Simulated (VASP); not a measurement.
TiAu: single point with PBEsol

TiAu:

```
CELL_PARAMETERS angstrom
3.25400 0.00000 0.00000
0.00000 3.25400 0.00000
0.00000 0.00000 3.25400
ATOMIC_POSITIONS crystal
Ti 0.50000 0.50000 0.50000
Au 0.00000 0.00000 0.00000
```

- Program: VASP 6.6.1
- Task: single point
- Functional: PBEsol
- Potentials or basis: VASP PAW PBE potentials, release 64 (Ti_sv, Au)
- Cutoff: 520 eV
- k mesh: 10 × 10 × 10
- Occupations: fermi-dirac, width 0.05 eV
- Spin: collinear spin
- Starting moments: [0.52, 0.0] μB
- Fixed moment: 0.52 μB
- Dipole correction: no
- Further INCAR settings: ALGO = Normal; EDIFF = 1e-07; NBANDS = 22

- Pressure: -4.7 GPa
- Net moment: 0.52 μB per cell
- Site moments: Ti +0.38; Au +0.04 μB
- Valence electrons inside the program's atomic spheres: Ti 10.11; Au 9.79

Wall time 38 s on 1 thread of AMD EPYC 9R45 96-Core Processor (Zen 5) (shared host), peak memory 0.17 GiB.

Caveat: the cell stands under tension; the PAW data sets were made with another functional, which shifts forces and pressure a little; the total moment is fixed, so each spin has its own Fermi level and the state may be an excited one.
